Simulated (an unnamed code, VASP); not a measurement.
# Cross-check of Si91Ge23 (amorphous Si0.8Ge0.2) between VASP and the unnamed code

One calculation is typed for both programs; each brings its own data sets. How far apart do they land? Of the first pair: The structure shown is the start of the unnamed-code relaxation below; VASP solves that cell, so the two are compared at the walk's first step.

Method: plane waves, with VASP 6.6.1 beside it; PBE, in the unnamed code.

## Step 1: The structure

The cell holds 114 atoms: 91 Si and 23 Ge. Its edges and angles: a = 13.435 Å, b = 13.435 Å, c = 13.435 Å, α = 90.0°, β = 90.0°, γ = 90.0°. As first built, before any earlier steps moved the atoms or strained the cell (in the runner's words): 114 atoms (91 Si, 23 Ge) placed at random at 2.89 g/cm^3, melted at 3500 K for 10 ps at fixed volume with the Tersoff potential (Tersoff, Phys. Rev. B 39, 5566 (1989)). Quenched from 3100 K to 500 K at 50 K/ps and fixed volume, held 5 ps, then minimised at fixed cell.

## Step 2: unnamed code: relaxation, PBE

The unnamed code runs on its default PAW (the set named soft_2) files.

The two programs are compared at the cell with which this relaxation starts, whose forces are those of its first step.

Contents of input.yaml:

```yaml
crystal:
  lattice:
    - [13.4349, 0.0, 0.0]
    - [0.0, 13.4349, 0.0]
    - [0.0, 0.0, 13.4349]
  atoms:
    - { symbol: Si, position: [0.78953, 0.7561, 0.65763] }
    - { symbol: Si, position: [0.61822, 0.01822, 0.15042] }
    - { symbol: Si, position: [0.84134, 0.86069, 0.79765] }
    - { symbol: Si, position: [0.80362, 0.43934, 0.52327] }
    - { symbol: Si, position: [0.48113, 0.65808, 0.58276] }
    - { symbol: Si, position: [0.23103, 0.34988, 0.17574] }
    - { symbol: Si, position: [0.79128, 0.33412, 0.23941] }
    - { symbol: Si, position: [0.64555, 0.36944, 0.4691] }
    - { symbol: Si, position: [0.07658, 0.72201, 0.63905] }
    - { symbol: Si, position: [0.29542, 0.58097, 0.79878] }
    - { symbol: Si, position: [0.35175, 0.20602, 0.20806] }
    - { symbol: Si, position: [0.29215, 0.71502, 0.04817] }
    - { symbol: Si, position: [0.33835, 0.49507, 0.12764] }
    - { symbol: Si, position: [0.04221, 0.07471, 0.89283] }
    - { symbol: Si, position: [0.9426, 0.11255, 0.32266] }
    - { symbol: Si, position: [0.05849, 0.05296, 0.60462] }
    - { symbol: Si, position: [0.04148, 0.36447, 0.13343] }
    - { symbol: Si, position: [0.77149, 0.6421, 0.90379] }
    - { symbol: Si, position: [0.94007, 0.29317, 0.99579] }
    - { symbol: Si, position: [0.13022, 0.78184, 0.03321] }
    - { symbol: Si, position: [0.06377, 0.50285, 0.47699] }
    - { symbol: Si, position: [0.75387, 0.80923, 0.37923] }
    - { symbol: Si, position: [0.29757, 0.20344, 0.55712] }
    - { symbol: Si, position: [0.0606, 0.32636, 0.44305] }
    - { symbol: Si, position: [0.05905, 0.62315, 0.00114] }
    - { symbol: Si, position: [0.30586, 0.6481, 0.61526] }
    - { symbol: Si, position: [0.92965, 0.84657, 0.41319] }
    - { symbol: Si, position: [0.22565, 0.44795, 0.70246] }
    - { symbol: Si, position: [0.39832, 0.84594, 0.99882] }
    - { symbol: Si, position: [0.1439, 0.29658, 0.7412] }
[... 78 atom lines left out ...]
    - { symbol: Ge, position: [0.78136, 0.51015, 0.0234] }
    - { symbol: Ge, position: [0.9043, 0.29076, 0.54077] }
    - { symbol: Ge, position: [0.49054, 0.72668, 0.27024] }
    - { symbol: Ge, position: [0.953, 0.52502, 0.10913] }
    - { symbol: Ge, position: [0.94764, 0.096, 0.73847] }
    - { symbol: Ge, position: [0.56199, 0.11144, 0.58557] }
kpoints:
  mp_grid: { grid: [1, 1, 1] }
hamiltonian:
  xc: pbe
scf:
  occupations: { method: gaussian, width: 0.05 }
output:
  forces: true
relax:
  f_tol: 0.05
  max_steps: 150
  cell: {}
```

Launch:

```bash
> dft run input.yaml --threads 8 --pin off --max-ram 15872MiB --backend cpu --events-out ev --progress --plain --runs-dir out
```

Numbers of over 12 decimals in the logs are rounded to 6 here.

The program printed:

```text
Engine: dft, aarch64-unknown-linux-gnu
Pseudopotentials: kind: paw
Pseudopotential: Si, paw, valence charge 4, recommended cutoff 420 eV (normal), Si.paw
Pseudopotential: Ge, paw, valence charge 14, recommended cutoff 420 eV (normal), Ge.paw
Functional definition: PBE
  parameter kappa = 0.804
  parameter beta = 0.066725
  exchange = pbe_x(kappa = kappa, mu = beta*pi^2/3)
  correlation = pbe_c(beta = beta)
Crystal: 114 atoms, lattice volume = 2424.953 Å³
Basis set: ecut = 420 eV, 47401 PW (Γ), exchange–correlation on 180×180×180 points (8 copies of the dense FFT grid, shifted against one another)
Bands: 457, of which v1, the nominal top of the filled ones, is band 343 counted from 1 (342 counted from 0)
Symmetry: 1 space group operations
Space group: P1 (ITA 1), of the structure as read, at distance tolerance 1.3e-4 Å
k-points: 1
Non-local potential: Si, projectors of the file, l = 0: 2, l = 1: 2, l = 2: 2
Non-local potential: Ge, projectors of the file, l = 0: 2, l = 1: 2, l = 2: 3, l = 3: 1
PAW form: soft (Blöchl's): semilocal exchange-correlation on the pseudo side does not see the compensation charge
PAW one-centre angular grid: Si, 110 points (default); XC on 64 Gauss nodes
PAW one-centre angular grid: Ge, 590 points (default); XC on 64 Gauss nodes
Initial density: superposition of atomic densities (neutral atoms: chi_scale 0, normalization atom), corrected by the library's trained network
Initial wavefunctions: pseudopotential atomic-orbital guess
Functional: x = pbe(κ = 0.804, μ = 0.219515), c = pbe(β = 0.066725)
SCF iter   1: F=—  HF=-156609.471376 eV  |F-HF|=—  |Δ(HF+E_count)|=         —  Δρ=3.42e-3  dr2=9.96e-1  ethr=1.77e-3  ⟨swp⟩=6.0  Hψ=1919  notcnv=0  defer=33
preconditioner: auto → Kerker (q_TF=auto, 2.211 Å⁻¹)  [metal: Δε(μ)=0.016 eV  Ē_g=7.461 eV  σ=0.050 eV  W_gap=0.18  n_scr=460 (ndim 8)  ℏωp=16.1 eV  f_vac=0.008  D(μ)=46.77/eV (n_scr^D=250)]
SCF iter   2: F=—  HF=-156609.379786 eV  |F-HF|=—  |Δ(HF+E_count)|=   9.16e-2  Δρ=2.07e-3  dr2=3.72e-1  ethr=1.45e-4  ⟨swp⟩=1.0  Hψ=526  notcnv=0  defer=65
SCF iter   3: F=—  HF=-156609.337782 eV  |F-HF|=—  |Δ(HF+E_count)|=   4.20e-2  Δρ=6.41e-4  dr2=2.39e-2  ethr=5.42e-5  ⟨swp⟩=2.0  Hψ=606  notcnv=0  defer=65
SCF iter   4: F=—  HF=-156609.331314 eV  |F-HF|=—  |Δ(HF+E_count)|=   6.47e-3  Δρ=2.88e-4  dr2=8.51e-3  ethr=3.48e-6  ⟨swp⟩=2.0  Hψ=697  notcnv=0  defer=65
SCF iter   5: F=—  HF=-156609.331579 eV  |F-HF|=—  |Δ(HF+E_count)|=   2.64e-4  Δρ=1.23e-4  dr2=1.95e-3  ethr=1.24e-6  ⟨swp⟩=3.0  Hψ=501  notcnv=0  defer=65
SCF iter   6: F=—  HF=-156609.331927 eV  |F-HF|=—  |Δ(HF+E_count)|=   3.48e-4  Δρ=5.41e-5  dr2=3.48e-4  ethr=2.84e-7  ⟨swp⟩=2.0  Hψ=464  notcnv=0  defer=65
SCF iter   7: F=—  HF=-156609.332037 eV  |F-HF|=—  |Δ(HF+E_count)|=   1.11e-4  Δρ=3.10e-5  dr2=1.09e-4  ethr=5.07e-8  ⟨swp⟩=2.0  Hψ=683  notcnv=0  defer=65
SCF iter   8: F=—  HF=-156609.332060 eV  |F-HF|=—  |Δ(HF+E_count)|=   2.29e-5  Δρ=1.70e-5  dr2=2.38e-5  ethr=1.59e-8  ⟨swp⟩=2.0  Hψ=685  notcnv=0  defer=65
SCF iter   9: F=—  HF=-156609.331953 eV  |F-HF|=—  |Δ(HF+E_count)|=   1.08e-4  Δρ=9.50e-6  dr2=7.48e-6  ethr=3.47e-9  ⟨swp⟩=2.0  Hψ=799  notcnv=0  defer=103
SCF iter  10: F=—  HF=-156609.331955 eV  |F-HF|=—  |Δ(HF+E_count)|=   2.34e-6  Δρ=3.60e-6  dr2=1.41e-6  ethr=1.09e-9  ⟨swp⟩=2.0  Hψ=684  notcnv=0  defer=103
SCF iter  11: F=—  HF=-156609.331956 eV  |F-HF|=—  |Δ(HF+E_count)|=   6.15e-7  Δρ=1.49e-6  dr2=2.15e-7  ethr=2.05e-10  ⟨swp⟩=2.0  Hψ=565  notcnv=0  defer=103
SCF iter  12: F=-156609.331956 eV  HF=-156609.331956 eV  |F-HF|=2.58e-8  |Δ(HF+E_count)|=   9.67e-8  Δρ=7.21e-7  dr2=5.22e-8  ethr=1.46e-11  ⟨swp⟩=4.0  Hψ=1350  notcnv=0
SCF 1 converged in 12 iterations: F = -156609.331956 eV  dr2 = 5.22e-8
  greatest PAW one-centre occupation: 0.998 electrons in one spin orbital (limit 2), on the Ge atom at site 98 (counted from 0), in its partial waves of l = 2
relax step   1: F+E_penalty+E_count = -156609.33195581 eV  Δ(F+E_penalty+E_count) = +0.000e0 eV  max|allowed force component| = 7.628e-1 eV/Å  Δτ_max = 0.0000 Å  P = -1.935 GPa  Ω = 2424.953 Å³  (12 SCF iters, dr2 threshold 1.00e-7 eV, accepted)
Crystal: 114 atoms, lattice volume = 2374.075 Å³
Basis set: ecut = 420 eV, 46371 PW (Γ), exchange–correlation on 180×180×180 points (8 copies of the dense FFT grid, shifted against one another)
Initial density: handed on by an earlier stage of this run
Initial wavefunctions: those handed on with the density
iter 1 solved again at ethr=2.02e-4 eV; its pass at ethr=3.10e-3 eV (dr2=1.38e0 eV) is discarded
SCF iter   1: F=—  HF=-156612.559511 eV  |F-HF|=—  |Δ(HF+E_count)|=         —  Δρ=7.60e-3  dr2=1.42e0  ethr=2.02e-4  ⟨swp⟩=7.0  Hψ=2168  notcnv=0  defer=3
preconditioner: auto → Kerker (q_TF=auto, 2.218 Å⁻¹)  [metal: Δε(μ)=0.048 eV  Ē_g=7.564 eV  σ=0.050 eV  W_gap=0.50  n_scr=444 (ndim 8)  ℏωp=16.3 eV  f_vac=0.008  D(μ)=37.26/eV (n_scr^D=190)]
[...]
- { symbol: Si, position: [0.081893, 0.719221, 0.646699] }
    - { symbol: Si, position: [0.290184, 0.580621, 0.797410] }
    - { symbol: Si, position: [0.350018, 0.218163, 0.132196] }
    - { symbol: Si, position: [0.281193, 0.714895, 0.044651] }
    - { symbol: Si, position: [0.389761, 0.505966, 0.168667] }
    - { symbol: Si, position: [0.047680, 0.064878, 0.897925] }
    - { symbol: Si, position: [0.937963, 0.122051, 0.309865] }
    - { symbol: Si, position: [0.031012, 0.064606, 0.596455] }
    - { symbol: Si, position: [0.019934, 0.372958, 0.116375] }
    - { symbol: Si, position: [0.764645, 0.649992, 0.893724] }
    - { symbol: Si, position: [0.930235, 0.294248, 0.981322] }
    - { symbol: Si, position: [0.124779, 0.783845, 0.051045] }
    - { symbol: Si, position: [0.079955, 0.501672, 0.481498] }
    - { symbol: Si, position: [0.753373, 0.801185, 0.390862] }
    - { symbol: Si, position: [0.275308, 0.201629, 0.576149] }
    - { symbol: Si, position: [0.063768, 0.335729, 0.432756] }
    - { symbol: Si, position: [0.046348, 0.637394, -0.00801124] }
    - { symbol: Si, position: [0.298186, 0.657078, 0.622439] }
    - { symbol: Si, position: [0.926469, 0.847656, 0.410223] }
    - { symbol: Si, position: [0.230730, 0.443532, 0.706680] }
    - { symbol: Si, position: [0.406124, 0.839341, 1.000448] }
    - { symbol: Si, position: [0.135204, 0.299245, 0.750717] }
    - { symbol: Si, position: [0.893361, 0.257183, 0.718344] }
    - { symbol: Si, position: [0.483644, 0.513747, 0.018456] }
[...]
- { symbol: Si, position: [0.510775, 0.772824, 0.886203] }
    - { symbol: Si, position: [0.455943, 0.604066, 0.861698] }
    - { symbol: Si, position: [0.491169, 0.371504, 0.708606] }
    - { symbol: Si, position: [0.601872, 0.023547, 0.764868] }
    - { symbol: Si, position: [0.141392, 0.951177, 0.679748] }
    - { symbol: Si, position: [0.195896, 0.175348, 0.859995] }
    - { symbol: Si, position: [0.341283, 0.439285, 0.444561] }
    - { symbol: Si, position: [0.642858, 0.153082, 0.873593] }
    - { symbol: Ge, position: [0.510010, 0.877657, 0.296075] }
    - { symbol: Ge, position: [0.538277, 0.428658, 0.235325] }
    - { symbol: Ge, position: [0.617589, 0.285071, 0.633871] }
    - { symbol: Ge, position: [0.533218, 0.614398, 0.424399] }
    - { symbol: Ge, position: [0.144046, 0.987491, 0.205674] }
    - { symbol: Ge, position: [0.711179, 0.868613, 0.222769] }
    - { symbol: Ge, position: [0.298450, 0.156296, 0.406527] }
    - { symbol: Ge, position: [0.440569, 0.924265, 0.453023] }
    - { symbol: Ge, position: [0.113759, 0.800827, 0.225355] }
    - { symbol: Ge, position: [0.300455, 0.037841, 0.105909] }
    - { symbol: Ge, position: [0.817245, 0.139169, 0.441255] }
    - { symbol: Ge, position: [0.708783, 0.597416, 0.730553] }
    - { symbol: Ge, position: [0.941770, 0.663775, 0.847389] }
    - { symbol: Ge, position: [0.298748, 0.962197, 0.923119] }
    - { symbol: Ge, position: [0.693014, 0.854560, 0.544960] }
    - { symbol: Ge, position: [0.230810, 0.322021, 0.355360] }
    - { symbol: Ge, position: [0.487571, 0.246714, 0.858568] }
    - { symbol: Ge, position: [0.786900, 0.511709, 0.012187] }
    - { symbol: Ge, position: [0.896878, 0.295945, 0.529806] }
    - { symbol: Ge, position: [0.500088, 0.702318, 0.255817] }
    - { symbol: Ge, position: [0.949703, 0.534212, 0.110112] }
    - { symbol: Ge, position: [0.936308, 0.084439, 0.748102] }
    - { symbol: Ge, position: [0.554347, 0.112147, 0.597551] }
```

Elapsed: 8.5 min, on 8 threads of Arm Neoverse V1, shared host; peak memory 3.2 GiB.

## Step 3: VASP: single point, PBE, start cell, pair 1

The same cell, functional, mesh and smearing now go to VASP, with its own data sets.

Lines of VASP's logs that name or quote its potential files are left out.

Contents of INCAR:

```
SYSTEM = Si91Ge23
PREC = Accurate
ENCUT = 410
EDIFF = 1E-06
NELM = 120
ISMEAR = 0
SIGMA = 0.05
LREAL = Auto
ALGO = Normal
GGA = PE
NBANDS = 432
LORBIT = 11
LWAVE = .FALSE.
LCHARG = .FALSE.
ISIF = 2
LASPH = .TRUE.
GGA_COMPAT = .FALSE.
EFERMI = MIDGAP
NCORE = 4
```

Contents of POSCAR:

```
Si91Ge23
1.0
   13.4349000000      0.0000000000      0.0000000000
    0.0000000000     13.4349000000      0.0000000000
    0.0000000000      0.0000000000     13.4349000000
Si Ge
91 23
Direct
    0.7895332306      0.7560979241      0.6576304997
    0.6182182227      0.0182212000      0.1504216630
    0.8413386032      0.8606911849      0.7976464283
    0.8036233988      0.4393408213      0.5232714795
    0.4811275112      0.6580770977      0.5827583384
    0.2310326091      0.3498797907      0.1757363285
    0.7912824063      0.3341223232      0.2394063223
    0.6455500227      0.3694407848      0.4690991373
    0.0765766772      0.7220076071      0.6390520212
    0.2954171598      0.5809719462      0.7987778100
    0.3517480592      0.2060231189      0.2080625833
    0.2921495508      0.7150183477      0.0481730419
    0.3383501180      0.4950688133      0.1276377197
    0.0422109580      0.0747084087      0.8928313571
    0.9425972653      0.1125501492      0.3226596402
    0.0584894566      0.0529590842      0.6046193124
    0.0414815146      0.3644686600      0.1334286076
    0.7714906698      0.6420963312      0.9037878957
    0.9400665431      0.2931692830      0.9957870918
    0.1302205450      0.7818368577      0.0332120075
    0.0637667567      0.5028470625      0.4769890360
    0.7538723772      0.8092282042      0.3792287252
    0.2975682737      0.2034402936      0.5571236109
    0.0606033540      0.3263589606      0.4430475850
    0.0590477041      0.6231531310      0.0011388250
    0.3058601106      0.6481030748      0.6152632323
    0.9296533655      0.8465712436      0.4131925061
    0.2256511027      0.4479527202      0.7024614995
    0.3983207914      0.8459385630      0.9988165152
    0.1439013316      0.2965783147      0.7411964361
[... 78 atom lines left out ...]
    0.7813604865      0.5101489404      0.0234017373
    0.9043014834      0.2907576536      0.5407706794
    0.4905432865      0.7266819999      0.2702364737
    0.9530029997      0.5250206552      0.1091336742
    0.9476363799      0.0960036919      0.7384721881
    0.5619915295      0.1114410974      0.5855719060
```

Contents of KPOINTS:

```
Automatic mesh
0
Gamma
1 1 1
0 0 0
```

The projector-augmented-wave data sets are Si and Ge_d (PBE family, release 64).

Launch:

```bash
> mpirun -np 16 vasp_gam
```

The program printed:

```text
[banner, memory and clock lines left out]
running   16 mpi-ranks, on    1 nodes
[...]
LDA part: xc-table for (Slater+PW92), standard interpolation
 POSCAR, INCAR and KPOINTS ok, starting setup
[...]
entering main loop
       N       E                     dE             d eps       ncg     rms          rms(c)
DAV:   1     0.111326794141E+05    0.11133E+05   -0.21197E+05   984   0.244E+03
DAV:   2     0.186217056424E+04   -0.92705E+04   -0.89512E+04   864   0.648E+02
DAV:   3    -0.266078209761E+03   -0.21282E+04   -0.19752E+04  1016   0.215E+02
DAV:   4    -0.555928993861E+03   -0.28985E+03   -0.27515E+03  1088   0.818E+01
[...]
DAV:  17    -0.563515084134E+03   -0.11856E-04   -0.28192E-05   920   0.122E-02    0.441E-03
DAV:  18    -0.563515086791E+03   -0.26566E-05   -0.79906E-06   968   0.849E-03    0.227E-03
DAV:  19    -0.563515087553E+03   -0.76201E-06   -0.20388E-06   648   0.414E-03
   1 F= -.56351509E+03 E0= -.56348358E+03  d E =-.630118E-01
```

[end of part 1 of 2]

[Lines on the potential files, build, host, timing and source positions are cut from VASP's logs without a mark.]

[Logs are printed without paths, hosts, clocks, repeated set-up lines and the standing remarks that a program may print on its own settings, such as how far it seeks lower states.]

[Hosts, paths, dates, database ids (printed as entryN), source tags and the programs' standing remarks are cut or masked in the printed files.]

[VASP runs that did not converge can be left out without a line of their own.]
